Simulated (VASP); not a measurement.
# NbRh (P4/mmm) in VASP: relaxation of shape and atoms at fixed volume with r2SCAN

Aim: the relaxation of shape and atoms at fixed volume of NbRh with r2SCAN.

Program: VASP 6.6.1. These are calculated values, not measurements. Logs are shortened: lines on timing, memory, paths and dates and some standing lists are left out, and cuts for length are marked.

### Step 1. The cell of the first run

The structure is tetragonal, space group P4/mmm (No. 123). The conventional cell has a = 2.721 Å, b = 2.721 Å, c = 3.714 Å, α = 90.00°, β = 90.00°, γ = 90.00°. Nb (site symmetry 4/mmm) has 8 Rh at 2.67 Å and 4 Nb at 2.72 Å within 3.5 Å. Within 3.5 Å of Rh (site symmetry 4/mmm) lie 8 Nb at 2.67 Å and 4 Rh at 2.72 Å.

### Step 2. Relaxation of shape and atoms at fixed volume, r2SCAN (13.75 Å³/atom)

Contents of POSCAR:

```
NbRh
1.0
    2.7213889122      0.0000000000      0.0000000000
    0.0000000000      2.7213889122      0.0000000000
    0.0000000000      0.0000000000      3.7142569039
Nb Rh
1 1
Direct
    0.0000000000      0.0000000000      0.0000000000
    0.5000000000      0.5000000000      0.5000000000
```

Contents of INCAR.step1:

```
SYSTEM = NbRh
ALGO = Normal
EDIFF = 1E-4
ENCUT = 600
GGA = PE
ISMEAR = 0
LASPH = .TRUE.
LCHARG = .FALSE.
LREAL = .FALSE.
LWAVE = .TRUE.
NELM = 60
PREC = Accurate
SIGMA = 0.1
```

Contents of INCAR.step2:

```
SYSTEM = NbRh
ALGO = Normal
EDIFF = 1E-6
EDIFFG = -0.01
ENCUT = 600
IBRION = 2
ISIF = 4
ISMEAR = 0
ISTART = 1
LASPH = .TRUE.
LCHARG = .FALSE.
LMIXTAU = .TRUE.
LREAL = .FALSE.
LWAVE = .FALSE.
METAGGA = R2SCAN
NELM = 60
NSW = 50
PREC = Accurate
SIGMA = 0.1
```

Contents of KPOINTS:

```
k-points
0
G
  14 14 12
  0 0 0
```

Potentials or basis: VASP PAW PBE potentials, release 64 (Nb_sv, Rh_pv).

The run is started by

```
$ cat potpaw_PBE.64/Nb_sv/POTCAR potpaw_PBE.64/Rh_pv/POTCAR > POTCAR
$ cp INCAR.step1 INCAR
$ mpirun -np 1 vasp_std > vasp.out
$ cp INCAR.step2 INCAR
$ mpirun -np 1 vasp_std > vasp.out
```

OUTCAR:

```text
SYSTEM = NbRh
   EDIFF = 1E-6
   EDIFFG = -0.01
   ENCUT = 600
   IBRION = 2
   ISIF = 4
   ISMEAR = 0
   ISTART = 1
   LASPH = .TRUE.
   LREAL = .FALSE.
   METAGGA = R2SCAN
   NELM = 60
   NSW = 50
   PREC = Accurate

 ion  position               nearest neighbor table
   1  0.000  0.000  0.000-   2 2.67   2 2.67   2 2.67   2 2.67   2 2.67   2 2.67   2 2.67   2 2.67

   2  0.500  0.500  0.500-   1 2.67   1 2.67   1 2.67   1 2.67   1 2.67   1 2.67   1 2.67   1 2.67

  LATTYP: Found a simple tetragonal cell.
 ALAT       =     2.7213889122
 C/A-ratio  =     1.3648386996

  Lattice vectors:

 A1 = (   2.7213889122,   0.0000000000,   0.0000000000)
 A2 = (   0.0000000000,   2.7213889122,   0.0000000000)
 A3 = (   0.0000000000,   0.0000000000,   3.7142569039)

Analysis of symmetry for initial positions (statically):
=====================================================================
 Subroutine PRICEL returns:
 Original cell was already a primitive cell.

 Routine SETGRP: Setting up the symmetry group for a
 simple tetragonal supercell.

 Subroutine GETGRP returns: Found 16 space group operations
 (whereof 16 operations were pure point group operations)
 out of a pool of 16 trial point group operations.

The static configuration has the point symmetry D_4h.

Analysis of symmetry for dynamics (positions and initial velocities):
=====================================================================
 Subroutine PRICEL returns:
 Original cell was already a primitive cell.

 Routine SETGRP: Setting up the symmetry group for a
 simple tetragonal supercell.

 Subroutine GETGRP returns: Found 16 space group operations
 (whereof 16 operations were pure point group operations)
 out of a pool of 16 trial point group operations.

The dynamic configuration has the point symmetry D_4h.

 Subroutine INISYM returns: Found 16 space group operations
 (whereof 16 operations are pure point group operations),
 and found     1 'primitive' translations

----------------------------------------------------------------------------------------

                                     Primitive cell

  volume of cell :      27.5076

  direct lattice vectors                    reciprocal lattice vectors
     2.721388912  0.000000000  0.000000000     0.367459423  0.000000000  0.000000000
     0.000000000  2.721388912  0.000000000     0.000000000  0.367459423  0.000000000
     0.000000000  0.000000000  3.714256904     0.000000000  0.000000000  0.269232858

  length of vectors
     2.721388912  2.721388912  3.714256904     0.367459423  0.367459423  0.269232858

  position of ions in fractional coordinates (direct lattice)
     0.000000000  0.000000000  0.000000000
     0.500000000  0.500000000  0.500000000

  ion indices of the primitive-cell ions
   primitive index   ion index
                 1           1
                 2           2

----------------------------------------------------------------------------------------

 KPOINTS: k-points

Automatic generation of k-mesh.
 Grid dimensions read from file:
 generate k-points for:   14   14   12

 Generating k-lattice:

  Cartesian coordinates                     Fractional coordinates (reciprocal lattice)
     0.026247102  0.000000000  0.000000000     0.071428571  0.000000000  0.000000000
     0.000000000  0.026247102  0.000000000     0.000000000  0.071428571  0.000000000
     0.000000000  0.000000000  0.022436071     0.000000000  0.000000000  0.083333333

  Length of vectors
     0.026247102  0.026247102  0.022436071

  Shift w.r.t. Gamma in fractional coordinates (k-lattice)
     0.000000000  0.000000000  0.000000000

 Subroutine IBZKPT returns following result:
 ===========================================

 Found    252 irreducible k-points:

 Following reciprocal coordinates:
            Coordinates               Weight
  0.000000  0.000000  0.000000      1.000000
  0.071429  0.000000  0.000000      4.000000
  0.142857  0.000000  0.000000      4.000000
  0.214286  0.000000  0.000000      4.000000
  0.285714  0.000000  0.000000      4.000000
  0.357143  0.000000  0.000000      4.000000
[... 16 lines left out ...]
  0.285714  0.214286  0.000000      8.000000
  0.357143  0.214286  0.000000      8.000000
 [... further k-points ...]
   k-points           NKPTS =    252   k-points in BZ     NKDIM =    252   number of bands    NBANDS=     18
   number of dos      NEDOS =    301   number of ions     NIONS =      2
   total plane-waves  NPLWV =  17280
   dimension x,y,z NGX =    24 NGY =   24 NGZ =   30
   dimension x,y,z NGXF=    48 NGYF=   48 NGZF=   60
   ions per type =               1   1
   NGX,Y,Z   is equivalent  to a cutoff of  14.66, 14.66, 13.43 a.u.
   NGXF,Y,Z  is equivalent  to a cutoff of  29.32, 29.32, 26.86 a.u.
 SYSTEM =  NbRh
   PREC   = accura    normal or accurate (medium, high low for compatibility)
   ISTART =      1    job   : 0-new  1-cont  2-samecut
   ICHARG =      0    charge: 1-file 2-atom 10-const
   ISPIN  =      1    spin polarized calculation?
   LNONCOLLINEAR =      F non collinear calculations
   LSORBIT =      F    spin-orbit coupling
   LASPH  =      T    aspherical Exc in radial PAW
   ENCUT  =  600.0 eV  44.10 Ry    6.64 a.u.   5.44  5.44  7.42*2*pi/ulx,y,z
   NELM   =     60;   NELMIN=  2; NELMDL=  0     # of ELM steps
   EDIFF  = 0.1E-05   stopping-criterion for ELM
   LREAL  =      F    real-space projection
   EDIFFG = -.1E-01   stopping-criterion for IOM
   NSW    =     50    number of steps for IOM
   IBRION =      2    ionic relax: 0-MD 1-quasi-New 2-CG
   NFREE  =      1    steps in history (QN), initial steepest desc. (CG)
   ISIF   =      4    stress and relaxation
   ISYM   =      2    0-nonsym 1-usesym 2-fastsym
   POTIM  = 0.5000    time-step for ionic-motion
   TEBEG  =    0.0;   TEEND  =   0.0 temperature during run
   PSTRESS=    0.0 pullay stress
   NELECT =      28.0000    total number of electrons
   NUPDOWN=      -1.0000    fix difference up-down
   EMIN   =  10.00;   EMAX   =-10.00  energy-range for DOS
   EFERMI =   0.00;   METHOD = LEGACY
   ISMEAR =     0;   SIGMA  =   0.10  broadening in eV -4-tet -1-fermi 0-gaus
   EFERMI_NEDOS =   21; number of points for ismear=-14 and -15
   IALGO  =     38    algorithm
   IMIX   =      4    mixing-type and parameters
     AMIX     =   0.40;   BMIX     =  1.00
     AMIX_MAG =   1.60;   BMIX_MAG =  1.00
  volume/ion in A,a.u.               =      13.75        92.82
  Fermi-wavevector in a.u.,A,eV,Ry     =   1.646809  3.112017 36.898708  2.711978
  Thomas-Fermi vector in A             =   2.736374
   LORBIT       =      0    0 simple, 1 ext, 2 COOP (PROOUT), +10 PAW based schemes
   METAGGA = R2SCAN    functional components
   LHFCALC =     F    Hartree Fock is set to
   AEXX    =    0.0000 exact exchange contribution
   IVDW    =     0    specifies the selected vdW correction
   LEPSILON=     F    determine dielectric tensor
   LRPA    =     F    only Hartree local field effects (RPA)
 conjugate gradient relaxation of ions
 non-spin polarized calculation
 Gauss-broadening in eV      SIGMA  =   0.10
  energy-cutoff  :      600.00
  volume of cell :       27.51
 maximum number of plane-waves:       942
 NGX is ok and might be reduce to    24
   NGX = 11   NGY = 11   NGZ = 15

--------------------------------------- Ionic step        1  -------------------------------------------

 number of electron      27.9999997 magnetization

 Free energy of the ion-electron system (eV)
  ---------------------------------------------------
  ext. energy  EPLUGINS =         0.00000000
  ---------------------------------------------------
  free energy    TOTEN  =       -49.46788667 eV

  energy without entropy =      -49.46130617  energy(sigma->0) =      -49.46459642

------------------------ aborting loop because EDIFF is reached ----------------------------------------

  FORCE on cell =-STRESS in cart. coord.  units (eV):
  Direction    XX          YY          ZZ          XY          YZ          ZX
  --------------------------------------------------------------------------------------
  -------------------------------------------------------------------------------------
  Total        6.8374000      6.8374000      6.9623134      0.0000000      0.0000000      0.0000000
  in kB      398.2432346    398.2432346    405.5187940      0.0000000      0.0000000      0.0000000
  external PRESSURE =     400.6684211 kB  Pullay stress =       0.0000000 kB

 VOLUME and BASIS-vectors are now :
 -----------------------------------------------------------------------------
  energy-cutoff  :      600.00
  volume of cell :       27.51
      direct lattice vectors                 reciprocal lattice vectors
     2.721388912  0.000000000  0.000000000     0.367459423  0.000000000  0.000000000
     0.000000000  2.721388912  0.000000000     0.000000000  0.367459423  0.000000000
     0.000000000  0.000000000  3.714256904     0.000000000  0.000000000  0.269232858

 POSITION                                       TOTAL-FORCE (eV/Angst)
 -----------------------------------------------------------------------------------
      0.00000      0.00000      0.00000         0.000000      0.000000      0.000000
      1.36069      1.36069      1.85713         0.000000      0.000000      0.000000
 -----------------------------------------------------------------------------------
    total drift:                                0.000000      0.000000     -0.000000

  FREE ENERGIE OF THE ION-ELECTRON SYSTEM (eV)
  ---------------------------------------------------
  free  energy   TOTEN  =       -49.4678866667 eV

  energy  without entropy=      -49.4613061664  energy(sigma->0) =      -49.46459642

--------------------------------------- Ionic step        2  -------------------------------------------

 number of electron      27.9999996 magnetization

 Free energy of the ion-electron system (eV)
  ---------------------------------------------------
  ext. energy  EPLUGINS =         0.00000000
  ---------------------------------------------------
  free energy    TOTEN  =       -49.46800526 eV

  energy without entropy =      -49.46127573  energy(sigma->0) =      -49.46464050

 E-fermi :  13.9500     XC(G=0): -15.2850

 val. band max:       13.9396306271   @ k =   0.2143   0.2143   0.2500
 cond. band min:      13.9507496084   @ k =   0.3571   0.3571   0.0833
 fundamental gap:      0.0111189814
 Fermi energy:        13.9500030153

 k-point     1 :       0.0000    0.0000    0.0000
  band No.  band energies     occupation
      1     -42.6274      2.00000
      2     -34.2796      2.00000
      3     -33.9314      2.00000
      4     -33.9314      2.00000
      5     -18.0044      2.00000
      6     -17.2128      2.00000
[... 10 lines left out ...]
     17      18.9815      0.00000
     18      19.0145      0.00000

 k-point     2 :       0.0714    0.0000    0.0000
  band No.  band energies     occupation
      1     -42.6178      2.00000
      2     -34.2768      2.00000
      3     -33.9506      2.00000
      4     -33.9296      2.00000
      5     -17.9990      2.00000
      6     -17.2985      2.00000
[... 10 lines left out ...]
     17      18.9120      0.00000
     18      19.1050      0.00000

 k-point     3 :       0.1429    0.0000    0.0000
  band No.  band energies     occupation
      1     -42.5910      2.00000
      2     -34.2689      2.00000
      3     -34.0041      2.00000
      4     -33.9244      2.00000
      5     -17.9838      2.00000
      6     -17.5339      2.00000
[... 412 lines left out ...]
 k-point    23 :       0.2857    0.2143    0.0000
  band No.  band energies     occupation
      1     -42.4308      2.00000
      2     -34.2257      2.00000
      3     -34.1536      2.00000
      4     -34.0611      2.00000
      5     -18.1299      2.00000
      6     -17.8712      2.00000
[... 10 lines left out ...]
     17      16.3717      0.00000
     18      18.3829      0.00000

 k-point    24 :       0.3571    0.2143    0.0000
  band No.  band energies     occupation
      1     -42.3903      2.00000
      2     -34.2295      2.00000
      3     -34.2153      2.00000
      4     -34.0547      2.00000
      5     -18.4233      2.00000
      6     -17.8411      2.00000
[... 10 lines left out ...]
     17      17.3895      0.00000
     18      18.1306      0.00000

 [... further k-points ...]
[... 5 lines left out ...]
  --------------------------------------------------------------------------------------
  -------------------------------------------------------------------------------------
  Total        6.8778457      6.8778457      6.8717189      0.0000000      0.0000000      0.0000000
  in kB      400.5989868    400.5989868    400.2421343      0.0000000      0.0000000      0.0000000
  external PRESSURE =     400.4800360 kB  Pullay stress =       0.0000000 kB

 VOLUME and BASIS-vectors are now :
 -----------------------------------------------------------------------------
  energy-cutoff  :      600.00
  volume of cell :       27.51
      direct lattice vectors                 reciprocal lattice vectors
     2.718658402  0.000000000  0.000000000     0.367828485  0.000000000  0.000000000
     0.000000000  2.718658402  0.000000000     0.000000000  0.367828485 -0.000000000
     0.000000000  0.000000000  3.721721549     0.000000000 -0.000000000  0.268692858

 POSITION                                       TOTAL-FORCE (eV/Angst)
 -----------------------------------------------------------------------------------
      0.00000      0.00000      0.00000         0.000000      0.000000      0.000000
      1.35933      1.35933      1.86086         0.000000     -0.000000      0.000000
 -----------------------------------------------------------------------------------
    total drift:                                0.000000      0.000000     -0.000000

  FREE ENERGIE OF THE ION-ELECTRON SYSTEM (eV)
  ---------------------------------------------------
  free  energy   TOTEN  =       -49.4680052622 eV

  energy  without entropy=      -49.4612757299  energy(sigma->0) =      -49.46464050

 reached required accuracy - stopping structural energy minimisation
```

It took 15 min on 1 thread of Oxide Virtual Turin-like, shared host; peak memory 0.25 GiB.

Results:

```yaml
Free_energy: -49.4680 eV
Energy_gained_by_relaxing: 0.1 meV/atom
Ionic_steps: 2
Pressure_after_relaxing: 40.0 GPa
Band_gap_on_the_k_mesh: zero (bands 14 and 15 overlap by 5.91 eV)
```

Step by step:
| step | energy change (eV) | largest force (eV/Å) | pressure (GPa) | volume (Å³) |
| --- | --- | --- | --- | --- |
| 1 | 0.0000 | 0.0000 | 40.07 | 27.51 |
| 2 | -0.0001 | 0.0000 | 40.05 | 27.51 |

Final structure:
```
CELL_PARAMETERS angstrom
2.71866 0.00000 0.00000
0.00000 2.71866 0.00000
0.00000 0.00000 3.72172
ATOMIC_POSITIONS crystal
Nb 0.00000 0.00000 0.00000
Rh 0.50000 0.50000 0.50000
```

Caveat: the PAW data sets were made with another functional, which shifts forces and pressure a little.
